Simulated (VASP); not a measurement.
# SiC with PBE: from relaxation to properties, part 2 of 6

What structure does SiC take at this level, and what are its properties? The start is a cell from a database of measured crystal structures.

VASP 6.6.1; PBE; plane waves and PAW (Si, C).

So far, gap on the k-mesh (eV): step 2 (full relaxation (PBE)) 1.78.

## (3) Second relaxation

A relaxation keeps the plane waves of the cell it began with, so it is repeated from the new cell, on a basis made for it.

File INCAR:

```
SYSTEM = SiC
PREC = Accurate
ENCUT = 520
EDIFF = 1E-06
NELM = 100
ISMEAR = 0
SIGMA = 0.05
LREAL = .FALSE.
ALGO = Normal
GGA = PE
NBANDS = 48
LORBIT = 11
LWAVE = .FALSE.
LCHARG = .FALSE.
KPAR = 8
IBRION = 2
NSW = 60
ISIF = 3
EDIFFG = -0.01
```

File POSCAR:

```
SiC
1.0
    3.0951883398      0.0000000000      0.0000000000
   -1.5475941699      2.6805117318      0.0000000000
    0.0000000000      0.0000000000     20.2424600926
Si C
8 8
Direct
    0.3333333333      0.6666666667      0.2501058413
    0.6666666667      0.3333333333      0.7501058413
    0.3333333333      0.6666666667      0.6250128476
    0.6666666667      0.3333333333      0.1250128476
    0.0000000000      0.0000000000      0.0000970167
    0.0000000000      0.0000000000      0.5000970167
    0.3333333333      0.6666666667      0.8751755169
    0.6666666667      0.3333333333      0.3751755169
    0.3333333333      0.6666666667      0.9688982207
    0.6666666667      0.3333333333      0.4688982207
    0.0000000000      0.0000000000      0.0938727303
    0.0000000000      0.0000000000      0.5938727303
    0.3333333333      0.6666666667      0.3441112040
    0.6666666667      0.3333333333      0.8441112040
    0.3333333333      0.6666666667      0.7187266224
    0.6666666667      0.3333333333      0.2187266224
```

File KPOINTS:

```
Automatic mesh
0
Gamma
8 8 2
0 0 0
```

The projector-augmented-wave data sets are Si and C (PBE family, release 64).

Started as:

```sh
> mpirun -np 8 vasp_std
```

Output:

```text
[banner, memory and clock lines left out]
running    8 mpi-ranks, on    1 nodes
 distrk:  each k-point on    1 cores,    8 groups
 distr:  one band on    1 cores,    1 groups

 POSCAR found type information on POSCAR SiC
 POSCAR found :  2 types and      16 ions
 [... a notice as in an earlier step ...]

 LDA part: xc-table for (Slater+PW92), standard interpolation
 POSCAR, INCAR and KPOINTS ok, starting setup
 FFT: planning ... GRIDC
 FFT: planning ... GRID_SOFT
 FFT: planning ... GRID
 WAVECAR not read
 entering main loop
       N       E                     dE             d eps       ncg     rms          rms(c)
DAV:   1     0.170361280677E+03    0.17036E+03   -0.29084E+04  1920   0.120E+03
DAV:   2    -0.117644891299E+03   -0.28801E+03   -0.26968E+03  2488   0.213E+02
DAV:   3    -0.134730059325E+03   -0.17085E+02   -0.16963E+02  2472   0.489E+01
DAV:   4    -0.135005762282E+03   -0.27570E+00   -0.27506E+00  2448   0.705E+00
DAV:   5    -0.135011658369E+03   -0.58961E-02   -0.58926E-02  2408   0.989E-01    0.245E+01
DAV:   6    -0.120844054720E+03    0.14168E+02   -0.42118E+01  2400   0.207E+01    0.109E+01
DAV:   7    -0.120555924377E+03    0.28813E+00   -0.42790E+00  2544   0.677E+00    0.470E+00
DAV:   8    -0.120496921626E+03    0.59003E-01   -0.27434E-01  2320   0.180E+00    0.152E+00
DAV:   9    -0.120490338807E+03    0.65828E-02   -0.40904E-02  2384   0.807E-01    0.209E-01
DAV:  10    -0.120491276786E+03   -0.93798E-03   -0.32141E-03  2440   0.210E-01    0.111E-01
DAV:  11    -0.120491486197E+03   -0.20941E-03   -0.43836E-04  2288   0.996E-02    0.232E-02
DAV:  12    -0.120491488488E+03   -0.22910E-05   -0.18166E-05  2488   0.171E-02    0.104E-02
DAV:  13    -0.120491490499E+03   -0.20111E-05   -0.18030E-06  1704   0.577E-03    0.217E-03
DAV:  14    -0.120491491193E+03   -0.69384E-06   -0.28446E-07  1488   0.227E-03
   1 F= -.12049149E+03 E0= -.12049149E+03  d E =-.120491E+03
 curvature:   0.00 expect dE= 0.000E+00 dE for cont linesearch  0.000E+00
 trial: gam= 0.00000 g(F)=  0.226E-04 g(S)=  0.839E-06 ort = 0.000E+00 (trialstep = 0.100E+01)
 search vector abs. value=  0.234E-04
 reached required accuracy - stopping structural energy minimisation
```

Run time: 22 s. Hardware: 8 MPI ranks of AMD EPYC 9R14 (Zen 4), shared host; peak memory 2.8 GiB; 2.9 min of CPU time.

Parts of OUTCAR (step 3):

```text
  LATTYP: Found a hexagonal cell.
 ALAT       =     3.0951883398
 C/A-ratio  =     6.5399768513

 Found     20 irreducible k-points:

   dimension x,y,z NGX =    24 NGY =   24 NGZ =  160
   dimension x,y,z NGXF=    48 NGYF=   48 NGZF=  320

   ENCUT  =  520.0 eV  38.22 Ry    6.18 a.u.   5.75  5.75 37.64*2*pi/ulx,y,z

   NELECT =      64.0000    total number of electrons

 E-fermi :   8.2095

 k-point     1 :       0.0000    0.0000    0.0000
  band No.  band energies     occupation
    ...
     28       7.8051      2.00000
     29       7.8051      2.00000
     30       7.9519      2.00000
     31       7.9815      2.00000
     32       7.9815      2.00000
     33      13.0674      0.00000
     34      13.1319      0.00000
     35      13.4578      0.00000
     36      13.7206      0.00000
     37      13.9167      0.00000
    ...

 k-point     2 :       0.1250   -0.0000    0.0000
  band No.  band energies     occupation
    ...
     28       7.2001      2.00000
     29       7.5716      2.00000
     30       7.6120      2.00000
     31       7.7895      2.00000
     32       7.8612      2.00000
     33      13.1846      0.00000
     34      13.3345      0.00000
     35      13.4390      0.00000
     36      13.8223      0.00000
     37      13.9019      0.00000
    ...

  Total        0.0113919      0.0113919     -0.0043173      0.0000000      0.0000000      0.0000000
  in kB        0.1086776      0.1086776     -0.0411870      0.0000000      0.0000000      0.0000000
  external PRESSURE =       0.0587228 kB  Pullay stress =       0.0000000 kB

  energy-cutoff  :      520.00
  volume of cell :      167.95
      direct lattice vectors                 reciprocal lattice vectors
     3.095188340  0.000000000  0.000000000     0.323082117  0.186531547  0.000000000
    -1.547594170  2.680511732  0.000000000     0.000000000  0.373063094  0.000000000
     0.000000000  0.000000000 20.242460093     0.000000000  0.000000000  0.049401110

 POSITION                                       TOTAL-FORCE (eV/Angst)
 -----------------------------------------------------------------------------------
     -0.00000      1.78701      5.06276         0.000000     -0.000000     -0.002608
      1.54759      0.89350     15.18399        -0.000000      0.000000     -0.002608
     -0.00000      1.78701     12.65180         0.000000     -0.000000     -0.007717
      1.54759      0.89350      2.53057        -0.000000      0.000000     -0.007717
      0.00000      0.00000      0.00196         0.000000     -0.000000     -0.002990
      0.00000      0.00000     10.12319        -0.000000     -0.000000     -0.002990
     -0.00000      1.78701     17.71571         0.000000     -0.000000     -0.000234
      1.54759      0.89350      7.59448        -0.000000      0.000000     -0.000234
     -0.00000      1.78701     19.61288        -0.000000     -0.000000      0.009748
      1.54759      0.89350      9.49165         0.000000     -0.000000      0.009748
      0.00000      0.00000      1.90021         0.000000     -0.000000     -0.003166
      0.00000      0.00000     12.02145        -0.000000     -0.000000     -0.003166
     -0.00000      1.78701      6.96566         0.000000     -0.000000     -0.000329
      1.54759      0.89350     17.08689        -0.000000      0.000000     -0.000329
     -0.00000      1.78701     14.54879        -0.000000      0.000000      0.007297
      1.54759      0.89350      4.42756         0.000000     -0.000000      0.007297
 -----------------------------------------------------------------------------------
    total drift:                               -0.000000     -0.000000      0.000910

  FREE ENERGIE OF THE ION-ELECTRON SYSTEM (eV)
  ---------------------------------------------------
  free  energy   TOTEN  =      -120.4914911926 eV

  energy  without entropy=     -120.4914911926  energy(sigma->0) =     -120.49149119

 total charge
# of ion       s       p       d       tot
------------------------------------------
    1        0.706   0.960   0.000   1.666
    2        0.706   0.960   0.000   1.666
    3        0.706   0.961   0.000   1.668
    4        0.706   0.961   0.000   1.668
    5        0.706   0.961   0.000   1.668
    6        0.706   0.961   0.000   1.668
    7        0.707   0.958   0.000   1.665
    8        0.707   0.958   0.000   1.665
    9        0.836   1.695   0.000   2.531
   10        0.836   1.695   0.000   2.531
   11        0.836   1.696   0.000   2.532
   12        0.836   1.696   0.000   2.532
   13        0.836   1.696   0.000   2.532
   14        0.836   1.696   0.000   2.532
   15        0.836   1.694   0.000   2.530
   16        0.836   1.694   0.000   2.530
--------------------------------------------------
tot         12.339  21.244   0.000  33.583

[... 4 parts as in an earlier step ...]

[... 7 further parts left out ...]
```

CONTCAR:

```
SiC
   1.00000000000000
     3.0951883398000000    0.0000000000000000    0.0000000000000000
    -1.5475941699000000    2.6805117317999998    0.0000000000000000
     0.0000000000000000    0.0000000000000000   20.2424600925999982
  Si              C
     8     8
Direct
     0.3333333332999970    0.6666666667000030    0.2501058412999981
     0.6666666667000030    0.3333333332999970    0.7501058412999981
     0.3333333332999970    0.6666666667000030    0.6250128475999972
     0.6666666667000030    0.3333333332999970    0.1250128475999972
     0.0000000000000000    0.0000000000000000    0.0000970167000034
     0.0000000000000000    0.0000000000000000    0.5000970167000034
     0.3333333332999970    0.6666666667000030    0.8751755169000006
     0.6666666667000030    0.3333333332999970    0.3751755169000006
     0.3333333332999970    0.6666666667000030    0.9688982206999981
     0.6666666667000030    0.3333333332999970    0.4688982206999981
     0.0000000000000000    0.0000000000000000    0.0938727302999993
     0.0000000000000000    0.0000000000000000    0.5938727302999993
     0.3333333332999970    0.6666666667000030    0.3441112040000007
     0.6666666667000030    0.3333333332999970    0.8441112040000007
     0.3333333332999970    0.6666666667000030    0.7187266223999984
     0.6666666667000030    0.3333333332999970    0.2187266223999984
```

Little changed from the start: no atom moved by 0.005 Å and no cell edge by 0.1 %.

Numbers from this step:

| Property | Result |
| --- | --- |
| free energy (TOTEN) | -120.4915 eV |
| Fermi energy | 8.210 eV |
| pressure | 0.005872 GPa |
| SCF cycles over all ionic steps | 14 |

It ends with a largest force of 0.010 eV/Å and a pressure of 0.01 GPa. The volume moved by under 0.01 %: the run met its threshold at the first step.

## (4) Density, ELF and potential (PBE)

The relaxed cell gets a fresh self-consistent run, on a basis set for its own volume, to fix the density and to check the remaining stress.

Edit INCAR of step 3 so:

```diff
@@ -13,7 +13,5 @@
 LWAVE = .FALSE.
-LCHARG = .FALSE.
-KPAR = 8
-IBRION = 2
-NSW = 60
-ISIF = 3
-EDIFFG = -0.01
+LCHARG = .TRUE.
+ISIF = 2
+LELF = .TRUE.
+LVHAR = .TRUE.
```

POSCAR is that of step 3.

KPOINTS is that of step 3.

Started as:

```sh
> mpirun -np 8 vasp_std
```

Output:

```text
[banner, memory and clock lines left out]
running    8 mpi-ranks, on    1 nodes
 distrk:  each k-point on    8 cores,    1 groups
 distr:  one band on    1 cores,    8 groups

 POSCAR found type information on POSCAR SiC
 POSCAR found :  2 types and      16 ions
 [... a notice as in an earlier step ...]

 LDA part: xc-table for (Slater+PW92), standard interpolation
 POSCAR, INCAR and KPOINTS ok, starting setup
 FFT: planning ... GRIDC
 FFT: planning ... GRID_SOFT
 FFT: planning ... GRID
 WAVECAR not read
 entering main loop
       N       E                     dE             d eps       ncg     rms          rms(c)
DAV:   1     0.170361280675E+03    0.17036E+03   -0.29084E+04  1920   0.120E+03
[... 10 cycles as in an earlier step ...]
DAV:  12    -0.120491488488E+03   -0.22912E-05   -0.18166E-05  2488   0.171E-02    0.104E-02
DAV:  13    -0.120491490499E+03   -0.20109E-05   -0.18030E-06  1704   0.577E-03    0.217E-03
DAV:  14    -0.120491491193E+03   -0.69389E-06   -0.28446E-07  1488   0.227E-03
   1 F= -.12049149E+03 E0= -.12049149E+03  d E =-.411085E-12
```

Run time: 19 s. Hardware: 8 MPI ranks; peak memory 1.1 GiB.

From OUTCAR (step 4):

```text
 Found     20 irreducible k-points:

   NELECT =      64.0000    total number of electrons

 E-fermi :   8.2095

  Total        0.0113919      0.0113919     -0.0043174      0.0000000      0.0000000      0.0000000
  in kB        0.1086776      0.1086776     -0.0411871      0.0000000      0.0000000      0.0000000
  external PRESSURE =       0.0587227 kB  Pullay stress =       0.0000000 kB

 POSITION                                       TOTAL-FORCE (eV/Angst)
 -----------------------------------------------------------------------------------
     -0.00000      1.78701      5.06276        -0.000000     -0.000000     -0.002608
      1.54759      0.89350     15.18399         0.000000     -0.000000     -0.002608
     -0.00000      1.78701     12.65180         0.000000     -0.000000     -0.007717
      1.54759      0.89350      2.53057        -0.000000     -0.000000     -0.007717
      0.00000      0.00000      0.00196         0.000000      0.000000     -0.002990
      0.00000      0.00000     10.12319        -0.000000     -0.000000     -0.002990
     -0.00000      1.78701     17.71571         0.000000     -0.000000     -0.000234
      1.54759      0.89350      7.59448        -0.000000     -0.000000     -0.000234
     -0.00000      1.78701     19.61288         0.000000     -0.000000      0.009748
      1.54759      0.89350      9.49165        -0.000000      0.000000      0.009748
      0.00000      0.00000      1.90021         0.000000     -0.000000     -0.003166
      0.00000      0.00000     12.02145        -0.000000     -0.000000     -0.003166
     -0.00000      1.78701      6.96566        -0.000000      0.000000     -0.000329
      1.54759      0.89350     17.08689         0.000000     -0.000000     -0.000329
     -0.00000      1.78701     14.54879         0.000000     -0.000000      0.007297
      1.54759      0.89350      4.42756        -0.000000      0.000000      0.007297
 -----------------------------------------------------------------------------------
    total drift:                               -0.000000     -0.000000      0.000910

  FREE ENERGIE OF THE ION-ELECTRON SYSTEM (eV)
  ---------------------------------------------------
  free  energy   TOTEN  =      -120.4914911927 eV

  energy  without entropy=     -120.4914911927  energy(sigma->0) =     -120.49149119

[... 17 parts as in an earlier step ...]
```

This step gave:

```
SCF cycles : 14
```

Valence electrons inside each PAW sphere by angular momentum. Sphere charges, by row:

| atom | s (e) | p (e) | d (e) | tot (e) |
| --- | --- | --- | --- | --- |
| Si1 | 0.706 | 0.96 | 0 | 1.666 |
| Si2 | 0.706 | 0.96 | 0 | 1.666 |
| Si3 | 0.706 | 0.961 | 0 | 1.668 |
| Si4 | 0.706 | 0.961 | 0 | 1.668 |
| Si5 | 0.706 | 0.961 | 0 | 1.668 |
| Si6 | 0.706 | 0.961 | 0 | 1.668 |
| Si7 | 0.707 | 0.958 | 0 | 1.665 |
| Si8 | 0.707 | 0.958 | 0 | 1.665 |
| C9 | 0.836 | 1.695 | 0 | 2.531 |
| C10 | 0.836 | 1.695 | 0 | 2.531 |
| C11 | 0.836 | 1.696 | 0 | 2.532 |
| C12 | 0.836 | 1.696 | 0 | 2.532 |
| C13 | 0.836 | 1.696 | 0 | 2.532 |
| C14 | 0.836 | 1.696 | 0 | 2.532 |
| C15 | 0.836 | 1.694 | 0 | 2.53 |
| C16 | 0.836 | 1.694 | 0 | 2.53 |

Electrostatic potential energy in the ac plane at fractional y = 0.333, with atoms of Si and C within 0.2 Å of it. With pseudopotentials it is smooth inside the atoms' cores, unlike the true potential.

Ten even steps from '0' (-64 eV) to '9' (3 eV), each cell a mean:
```
9888889999999999
9999999999999999
8888889999889999
9988899853553479
9999999987667899
8999998630000258
9999998753222468
9999999999999999
8888889999999999
9888889999999999
9999999999999999
8888889999999999
9888899853553478
9999999987666899
9999998630000258
9999998753212468
9999999999999999
8888889999889999
9888899853553479
9999999987667899
8999998630000258
9999998753222468
9999999999999999
8888889999999999
```
Columns run along a (3.1 Å; values clipped at the 3rd and 97th percentile), rows up along c (20.2 Å). Atoms in or near the plane, at fractional coordinates: Si at (0.67, 0.75), Si at (0.67, 0.13), Si at (0.67, 0.38), C at (0.67, 0.47), C at (0.67, 0.84), C at (0.67, 0.22).

ELF in the ac plane at fractional y = 0.333, with atoms of Si and C within 0.2 Å of it. It is the smooth field of the valence electrons, not physical close to the nuclei.

Values, 24 rows by 16 columns, each cell a mean:
```
0.75 0.84 0.88 0.89 0.86 0.78 0.63 0.42 0.22 0.10 0.05 0.05 0.08 0.16 0.34 0.57
0.37 0.49 0.57 0.58 0.52 0.41 0.28 0.16 0.09 0.05 0.04 0.04 0.04 0.06 0.12 0.23
0.48 0.40 0.32 0.31 0.37 0.46 0.51 0.54 0.54 0.52 0.49 0.49 0.51 0.53 0.53 0.52
0.74 0.58 0.39 0.35 0.51 0.71 0.80 0.81 0.74 0.49 0.24 0.19 0.39 0.68 0.80 0.81
0.36 0.20 0.11 0.10 0.16 0.31 0.50 0.67 0.78 0.83 0.83 0.83 0.83 0.80 0.71 0.55
0.48 0.43 0.38 0.38 0.41 0.46 0.50 0.47 0.41 0.37 0.37 0.37 0.36 0.38 0.46 0.50
0.74 0.70 0.66 0.65 0.69 0.73 0.74 0.70 0.56 0.36 0.19 0.16 0.27 0.49 0.68 0.74
0.37 0.41 0.43 0.43 0.42 0.39 0.34 0.28 0.22 0.17 0.14 0.14 0.15 0.19 0.25 0.31
0.48 0.56 0.60 0.60 0.58 0.51 0.40 0.27 0.16 0.08 0.05 0.05 0.07 0.13 0.23 0.36
0.74 0.84 0.88 0.89 0.86 0.79 0.64 0.42 0.21 0.10 0.05 0.05 0.08 0.17 0.35 0.57
0.37 0.50 0.57 0.58 0.53 0.41 0.27 0.15 0.08 0.05 0.04 0.03 0.04 0.07 0.13 0.24
0.48 0.40 0.32 0.31 0.37 0.46 0.51 0.53 0.53 0.52 0.50 0.49 0.51 0.53 0.54 0.52
0.75 0.58 0.38 0.35 0.51 0.70 0.80 0.81 0.74 0.49 0.24 0.21 0.41 0.69 0.80 0.81
0.37 0.20 0.11 0.10 0.16 0.31 0.49 0.66 0.77 0.82 0.82 0.82 0.83 0.80 0.71 0.56
0.48 0.43 0.38 0.38 0.41 0.46 0.50 0.47 0.41 0.37 0.37 0.37 0.35 0.38 0.45 0.50
0.74 0.71 0.67 0.66 0.69 0.73 0.75 0.70 0.56 0.35 0.19 0.15 0.26 0.49 0.68 0.75
0.36 0.43 0.48 0.49 0.45 0.39 0.32 0.25 0.19 0.15 0.12 0.11 0.13 0.17 0.22 0.29
0.48 0.40 0.32 0.30 0.37 0.46 0.51 0.53 0.52 0.50 0.48 0.47 0.49 0.51 0.53 0.52
0.74 0.57 0.38 0.34 0.50 0.70 0.80 0.81 0.74 0.50 0.25 0.21 0.40 0.68 0.80 0.81
0.37 0.20 0.11 0.10 0.16 0.31 0.50 0.67 0.78 0.82 0.82 0.82 0.82 0.80 0.71 0.56
0.48 0.43 0.38 0.38 0.41 0.46 0.50 0.47 0.40 0.35 0.37 0.37 0.36 0.39 0.45 0.49
0.74 0.70 0.66 0.65 0.69 0.73 0.75 0.71 0.57 0.33 0.18 0.17 0.30 0.51 0.67 0.74
0.37 0.41 0.43 0.44 0.42 0.39 0.33 0.27 0.21 0.17 0.14 0.14 0.16 0.20 0.26 0.32
0.48 0.56 0.60 0.60 0.58 0.51 0.40 0.27 0.16 0.09 0.05 0.05 0.07 0.13 0.23 0.36
```
Columns run along a (3.1 Å), rows up along c (20.2 Å). Atoms in or near the plane, at fractional coordinates: Si at (0.67, 0.75), Si at (0.67, 0.13), Si at (0.67, 0.38), C at (0.67, 0.47), C at (0.67, 0.84), C at (0.67, 0.22).

Valence density in the ac plane at fractional y = 0.333, with atoms of Si and C within 0.2 Å of it. It is the smooth field of the valence electrons, not physical close to the nuclei.

Ten even steps from '0' (0.1 e/Å³) to '9' (1.6 e/Å³), each cell a mean:
```
2344431100000001
1111110000000000
1111111122222211
2111123579999863
0000001235676421
1111111111001111
2222222221001122
1111110000000000
1122211000000000
2344321100000001
1111110000000000
1111111122222211
2111123579999863
1000001245676421
1111111111001111
2222222221001122
0111110000000000
1111111122222211
2111123579999853
1000001245676421
1111111111001111
2222222221001122
1111110000000000
1122211000000000
```
Columns run along a (3.1 Å), rows up along c (20.2 Å). Atoms in or near the plane, at fractional coordinates: Si at (0.67, 0.75), Si at (0.67, 0.13), Si at (0.67, 0.38), C at (0.67, 0.47), C at (0.67, 0.84), C at (0.67, 0.22).

In this run the pressure is 0.01 GPa, small enough to go on.

(Part 2 of 6 ends here.)

[Lines on the potential files, build, host, timing and source positions are cut from VASP's logs without a mark.]

[Logs are printed without paths, hosts, clocks, repeated set-up lines and the standing remarks that a program may print on its own settings, such as how far it seeks lower states.]

[Hosts, paths, dates, database ids (printed as entryN), source tags and the programs' standing remarks are cut or masked in the printed files.]

[A measured line is paired with the nearest computed mode of its activity, which favours agreement.]

[In band tables of VASP the shares of atoms and orbitals are scaled to a sum of 1 inside the atoms' spheres.]
